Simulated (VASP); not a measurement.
# Cu3Pd (P4/mmm) in VASP: a series of runs

Cu3Pd is run at these levels: PBEsol; tasks: electric field gradients.

Program: VASP 6.6.1. These are calculated values, not measurements. Logs are shortened: lines on timing, memory, paths and dates and some standing lists are left out, and cuts for length are marked.

### Step 1. The cell of the first run

It takes space group P4/mmm (No. 123, tetragonal). Conventional cell: a = 3.746 Å, b = 3.746 Å, c = 3.707 Å, α = 90.00°, β = 90.00°, γ = 90.00°. Within 3.5 Å of Cu (site symmetry mmm) lie 8 Cu at 2.63 to 2.65 Å and 4 Pd at 2.63 Å. Within 3.5 Å of Cu (site symmetry 4/mmm) lie 8 Cu at 2.63 Å and 4 Pd at 2.65 Å. Pd (site symmetry 4/mmm) has 12 Cu at 2.63 to 2.65 Å within 3.5 Å.

### Step 2. Electric field gradients, PBEsol (13.00 Å³/atom)

Contents of INCAR:

```
ALGO = Normal
EDIFF = 1E-8
ENCUT = 520
GGA = PS
GGA_COMPAT = False
ISIF = 2
ISMEAR = -1
LASPH = True
LCHARG = False
LEFG = True
LREAL = False
LWAVE = False
NBANDS = 30
NELM = 120
PREC = Accurate
SIGMA = 0.05
```

Contents of KPOINTS:

```
k-points
0
Gamma
  11 11 11
```

Contents of POSCAR:

```
Cu3Pd
1.0
    3.7456503159      0.0000000000      0.0000000000
    0.0000000000      3.7456503159      0.0000000000
    0.0000000000      0.0000000000      3.7071502586
Cu Pd
3 1
Direct
    0.0000000000      0.5000000000      0.5000000000
    0.5000000000      0.0000000000      0.5000000000
    0.5000000000      0.5000000000      0.0000000000
    0.0000000000      0.0000000000      0.0000000000
```

Potentials or basis: VASP PAW PBE potentials, release 64 (Cu, Pd).

Started as:

```
cat potpaw_PBE.64/Cu/POTCAR potpaw_PBE.64/Pd/POTCAR > POTCAR
mpirun -np 1 vasp_std > vasp.out
```

OUTCAR:

```text
EDIFF = 1E-8
   ENCUT = 520
   GGA = PS
   ISIF = 2
   ISMEAR = -1
   LASPH = True
   LREAL = False
   NELM = 120
   PREC = Accurate

 ion  position               nearest neighbor table
   1  0.000  0.500  0.500-   3 2.63   4 2.63   3 2.63   4 2.63   4 2.63   4 2.63   3 2.63   3 2.63
                             2 2.65   2 2.65   2 2.65   2 2.65
   2  0.500  0.000  0.500-   3 2.63   4 2.63   3 2.63   4 2.63   3 2.63   3 2.63   4 2.63   4 2.63
                             1 2.65   1 2.65   1 2.65   1 2.65
   3  0.500  0.500  0.000-   1 2.63   2 2.63   1 2.63   2 2.63   2 2.63   2 2.63   1 2.63   1 2.63
                             4 2.65   4 2.65   4 2.65   4 2.65
   4  0.000  0.000  0.000-   1 2.63   2 2.63   1 2.63   2 2.63   1 2.63   1 2.63   2 2.63   2 2.63
                             3 2.65   3 2.65   3 2.65   3 2.65

  LATTYP: Found a simple tetragonal cell.
 ALAT       =     3.7456503159
 C/A-ratio  =     0.9897213957

  Lattice vectors:

 A1 = (   3.7456503159,   0.0000000000,   0.0000000000)
 A2 = (   0.0000000000,   3.7456503159,   0.0000000000)
 A3 = (   0.0000000000,   0.0000000000,   3.7071502586)

Analysis of symmetry for initial positions (statically):
=====================================================================
 Subroutine PRICEL returns:
 Original cell was already a primitive cell.

 Routine SETGRP: Setting up the symmetry group for a
 simple tetragonal supercell.

 Subroutine GETGRP returns: Found 16 space group operations
 (whereof 16 operations were pure point group operations)
 out of a pool of 16 trial point group operations.

The static configuration has the point symmetry D_4h.

Analysis of symmetry for dynamics (positions and initial velocities):
=====================================================================
 Subroutine PRICEL returns:
 Original cell was already a primitive cell.

 Routine SETGRP: Setting up the symmetry group for a
 simple tetragonal supercell.

 Subroutine GETGRP returns: Found 16 space group operations
 (whereof 16 operations were pure point group operations)
 out of a pool of 16 trial point group operations.

The dynamic configuration has the point symmetry D_4h.

 Subroutine INISYM returns: Found 16 space group operations
 (whereof 16 operations are pure point group operations),
 and found     1 'primitive' translations

----------------------------------------------------------------------------------------

                                     Primitive cell

  volume of cell :      52.0109

  direct lattice vectors                    reciprocal lattice vectors
     3.745650316  0.000000000  0.000000000     0.266976337  0.000000000  0.000000000
     0.000000000  3.745650316  0.000000000     0.000000000  0.266976337  0.000000000
     0.000000000  0.000000000  3.707150259     0.000000000  0.000000000  0.269748980

  length of vectors
     3.745650316  3.745650316  3.707150259     0.266976337  0.266976337  0.269748980

  position of ions in fractional coordinates (direct lattice)
     0.000000000  0.500000000  0.500000000
     0.500000000  0.000000000  0.500000000
     0.500000000  0.500000000  0.000000000
     0.000000000  0.000000000  0.000000000

  ion indices of the primitive-cell ions
   primitive index   ion index
                 1           1
                 2           2
                 3           3
                 4           4

----------------------------------------------------------------------------------------

 KPOINTS: k-points

Automatic generation of k-mesh.
 Grid dimensions read from file:
 generate k-points for:   11   11   11

 Generating k-lattice:

  Cartesian coordinates                     Fractional coordinates (reciprocal lattice)
     0.024270576  0.000000000  0.000000000     0.090909091  0.000000000  0.000000000
     0.000000000  0.024270576  0.000000000     0.000000000  0.090909091  0.000000000
     0.000000000  0.000000000  0.024522635     0.000000000  0.000000000  0.090909091

  Length of vectors
     0.024270576  0.024270576  0.024522635

  Shift w.r.t. Gamma in fractional coordinates (k-lattice)
     0.000000000  0.000000000  0.000000000

 Subroutine IBZKPT returns following result:
 ===========================================

 Found    126 irreducible k-points:

 Following reciprocal coordinates:
            Coordinates               Weight
  0.000000  0.000000  0.000000      1.000000
  0.090909  0.000000  0.000000      4.000000
  0.181818  0.000000  0.000000      4.000000
  0.272727  0.000000  0.000000      4.000000
  0.363636  0.000000  0.000000      4.000000
  0.454545  0.000000  0.000000      4.000000
[... 16 lines left out ...]
  0.090909  0.000000  0.090909      8.000000
  0.181818  0.000000  0.090909      8.000000
 [... further k-points ...]
   k-points           NKPTS =    126   k-points in BZ     NKDIM =    126   number of bands    NBANDS=     30
   number of dos      NEDOS =    301   number of ions     NIONS =      4
   total plane-waves  NPLWV =  21952
   dimension x,y,z NGX =    28 NGY =   28 NGZ =   28
   dimension x,y,z NGXF=    56 NGYF=   56 NGZF=   56
   ions per type =               3   1
   NGX,Y,Z   is equivalent  to a cutoff of  12.43, 12.43, 12.56 a.u.
   NGXF,Y,Z  is equivalent  to a cutoff of  24.85, 24.85, 25.11 a.u.
 SYSTEM =  unknown system
   PREC   = accura    normal or accurate (medium, high low for compatibility)
   ISTART =      0    job   : 0-new  1-cont  2-samecut
   ICHARG =      2    charge: 1-file 2-atom 10-const
   ISPIN  =      1    spin polarized calculation?
   LNONCOLLINEAR =      F non collinear calculations
   LSORBIT =      F    spin-orbit coupling
   LASPH  =      T    aspherical Exc in radial PAW
   ENCUT  =  520.0 eV  38.22 Ry    6.18 a.u.   6.96  6.96  6.89*2*pi/ulx,y,z
   NELM   =    120;   NELMIN=  2; NELMDL= -5     # of ELM steps
   EDIFF  = 0.1E-07   stopping-criterion for ELM
   LREAL  =      F    real-space projection
   EDIFFG = 0.1E-06   stopping-criterion for IOM
   NSW    =      0    number of steps for IOM
   IBRION =     -1    ionic relax: 0-MD 1-quasi-New 2-CG
   NFREE  =      0    steps in history (QN), initial steepest desc. (CG)
   ISIF   =      2    stress and relaxation
   ISYM   =      2    0-nonsym 1-usesym 2-fastsym
   POTIM  = 0.5000    time-step for ionic-motion
   TEBEG  =    0.0;   TEEND  =   0.0 temperature during run
   PSTRESS=    0.0 pullay stress
   NELECT =      43.0000    total number of electrons
   NUPDOWN=      -1.0000    fix difference up-down
   EMIN   =  10.00;   EMAX   =-10.00  energy-range for DOS
   EFERMI =   0.00;   METHOD = LEGACY
   ISMEAR =    -1;   SIGMA  =   0.05  broadening in eV -4-tet -1-fermi 0-gaus
   EFERMI_NEDOS =   21; number of points for ismear=-14 and -15
   IALGO  =     38    algorithm
   IMIX   =      4    mixing-type and parameters
     AMIX     =   0.40;   BMIX     =  1.00
     AMIX_MAG =   1.60;   BMIX_MAG =  1.00
  volume/ion in A,a.u.               =      13.00        87.75
  Fermi-wavevector in a.u.,A,eV,Ry     =   1.536501  2.903565 32.121103  2.360834
  Thomas-Fermi vector in A             =   2.643141
   LORBIT       =      0    0 simple, 1 ext, 2 COOP (PROOUT), +10 PAW based schemes
   GGA     = PS    functional components
   LHFCALC =     F    Hartree Fock is set to
   AEXX    =    0.0000 exact exchange contribution
   IVDW    =     0    specifies the selected vdW correction
   LEPSILON=     F    determine dielectric tensor
   LRPA    =     F    only Hartree local field effects (RPA)
 non-spin polarized calculation
  energy-cutoff  :      520.00
  volume of cell :       52.01
 maximum number of plane-waves:      1415
 NGX is ok and might be reduce to    28
   NGX = 13   NGY = 13   NGZ = 13

 number of electron      43.0000055 magnetization

 Free energy of the ion-electron system (eV)
  ---------------------------------------------------
  ext. energy  EPLUGINS =         0.00000000
  ---------------------------------------------------
  free energy    TOTEN  =       -19.19092445 eV

  energy without entropy =      -19.17797138  energy(sigma->0) =      -19.18444791

 E-fermi :   7.4175     XC(G=0): -12.8199

 val. band max:        7.4112929880   @ k =   0.2727   0.0909   0.0909
 cond. band min:       7.4380313794   @ k =   0.3636   0.2727   0.0000
 fundamental gap:      0.0267383914
 Fermi energy:         7.4175253679

 k-point     1 :       0.0000    0.0000    0.0000
  band No.  band energies     occupation
      1      -0.9399      2.00000
      2       2.5480      2.00000
      3       2.5541      2.00000
      4       3.2484      2.00000
      5       3.2530      2.00000
      6       3.2530      2.00000
[... 22 lines left out ...]
     29      19.3022      0.00000
     30      19.4051      0.00000

 k-point     2 :       0.0909    0.0000    0.0000
  band No.  band energies     occupation
      1      -0.8428      2.00000
      2       2.5865      2.00000
      3       2.5987      2.00000
      4       3.2803      2.00000
      5       3.2805      2.00000
      6       3.2864      2.00000
[... 22 lines left out ...]
     29      19.1651      0.00000
     30      19.3011      0.00000

 k-point     3 :       0.1818    0.0000    0.0000
  band No.  band energies     occupation
      1      -0.5548      2.00000
      2       2.6715      2.00000
      3       2.7277      2.00000
      4       3.3594      2.00000
      5       3.3767      2.00000
      6       3.3863      2.00000
[... 22 lines left out ...]
     29      18.5797      0.00000
     30      18.6959      0.00000

 k-point     4 :       0.2727    0.0000    0.0000
  band No.  band energies     occupation
      1      -0.0879      2.00000
      2       2.7033      2.00000
      3       2.9156      2.00000
      4       3.4821      2.00000
      5       3.5361      2.00000
      6       3.5517      2.00000
[... 616 lines left out ...]
     29      19.2281      0.00000
     30      19.2281      0.00000

 k-point    23 :       0.0909    0.0000    0.0909
  band No.  band energies     occupation
      1      -0.7443      2.00000
      2       2.6335      2.00000
      3       2.6397      2.00000
      4       3.2987      2.00000
      5       3.3168      2.00000
      6       3.3212      2.00000
[... 22 lines left out ...]
     29      19.1763      0.00000
     30      19.3643      0.00000

 k-point    24 :       0.1818    0.0000    0.0909
  band No.  band energies     occupation
      1      -0.4587      2.00000
      2       2.7219      2.00000
      3       2.7680      2.00000
      4       3.3732      2.00000
      5       3.4117      2.00000
      6       3.4182      2.00000
[... 22 lines left out ...]
     29      18.6372      0.00000
     30      18.9977      0.00000

 [... further k-points ...]

------------------------ aborting loop because EDIFF is reached ----------------------------------------

  FORCE on cell =-STRESS in cart. coord.  units (eV):
  Direction    XX          YY          ZZ          XY          YZ          ZX
  --------------------------------------------------------------------------------------
  -------------------------------------------------------------------------------------
  Total       -3.0190164     -3.0190164     -2.8528196      0.0000000      0.0000000      0.0000000
  in kB      -92.9996685    -92.9996685    -87.8800395      0.0000000      0.0000000      0.0000000
  external PRESSURE =     -91.2931255 kB  Pullay stress =       0.0000000 kB

 VOLUME and BASIS-vectors are now :
 -----------------------------------------------------------------------------
  energy-cutoff  :      520.00
  volume of cell :       52.01
      direct lattice vectors                 reciprocal lattice vectors
     3.745650316  0.000000000  0.000000000     0.266976337  0.000000000  0.000000000
     0.000000000  3.745650316  0.000000000     0.000000000  0.266976337  0.000000000
     0.000000000  0.000000000  3.707150259     0.000000000  0.000000000  0.269748980

 POSITION                                       TOTAL-FORCE (eV/Angst)
 -----------------------------------------------------------------------------------
      0.00000      1.87283      1.85358         0.000000      0.000000      0.000000
      1.87283      0.00000      1.85358         0.000000      0.000000      0.000000
      1.87283      1.87283      0.00000         0.000000      0.000000      0.000000
      0.00000      0.00000      0.00000         0.000000      0.000000      0.000000
 -----------------------------------------------------------------------------------
    total drift:                                0.000000      0.000000      0.000000

  FREE ENERGIE OF THE ION-ELECTRON SYSTEM (eV)
  ---------------------------------------------------
  free  energy   TOTEN  =       -19.1909244501 eV

  energy  without entropy=      -19.1779713756  energy(sigma->0) =      -19.18444791

 Electric field gradients (V/A^2)
---------------------------------------------------------------------
 ion       V_xx      V_yy      V_zz      V_xy      V_xz      V_yz
---------------------------------------------------------------------
   1      25.035   -12.746   -12.289    -0.000    -0.000    -0.000
   2     -12.746    25.035   -12.289     0.000     0.000    -0.000
   3     -12.106   -12.106    24.211    -0.000    -0.000    -0.000
   4       0.307     0.307    -0.614     0.000    -0.000     0.000
---------------------------------------------------------------------

 Electric field gradients after diagonalization (V/A^2)
 (convention: |V_zz| > |V_xx| > |V_yy|)
----------------------------------------------------------------------
 ion       V_xx      V_yy      V_zz     asymmetry (V_yy - V_xx)/ V_zz
----------------------------------------------------------------------
   1     -12.746   -12.289    25.035       0.018
   2     -12.746   -12.289    25.035       0.018
   3     -12.106   -12.106    24.211       0.000
   4       0.307     0.307    -0.614       0.000
----------------------------------------------------------------------

           NMR quadrupolar parameters

 Cq : quadrupolar parameter    Cq=e*Q*V_zz/h
 eta: asymmetry parameters     (V_yy - V_xx)/ V_zz
 Q  : nuclear electric quadrupole moment in mb (millibarn)
----------------------------------------------------------------------
 ion       Cq(MHz)       eta       Q (mb)
----------------------------------------------------------------------
   1       0.061       0.018       1.000
   2       0.061       0.018       1.000
   3       0.059       0.000       1.000
   4      -0.001       0.000       1.000
----------------------------------------------------------------------
```

It took 4.8 min on 1 thread of Intel Xeon 8259CL, shared host; peak memory 0.29 GiB.

Results:

| Item | Value |
| --- | --- |
| Free energy | -19.1909 eV |
| Pressure | -9.1 GPa |
| Band gap on the k mesh | zero (an odd number of electrons rules out a gap without spin polarisation) |
| Largest electric field gradient by atom | Cu +25.0, +24.2 (each value once); Pd -0.6 V/Å² |

Stress tensor (GPa, compression positive):
```
-9.30  0.00  0.00
 0.00 -9.30  0.00
 0.00  0.00 -8.79
```

Levels at points of the mesh, in eV from the Fermi level:
```tsv
k point	band 19	band 20	band 21	band 22	band 23	band 24
(0.00, 0.00, 0.00)	-0.43	-0.38	-0.38	2.04	2.04	2.24
```

Electric field gradients, principal values (V/Å²):
```
atom    least   middle  greatest (by size)
1 Cu  -12.289  -12.746              25.035
2 Cu  -12.289  -12.746              25.035
3 Cu  -12.106  -12.106              24.211
4 Pd    0.307    0.307              -0.614
```

Caveat: the cell stands under tension; without QUAD_EFG the Cq values of the log hold for a quadrupole moment of 1 mb, not for the nuclei; the PAW data sets were made with another functional, which shifts forces and pressure a little.

(Continued in part 2 of 2.)
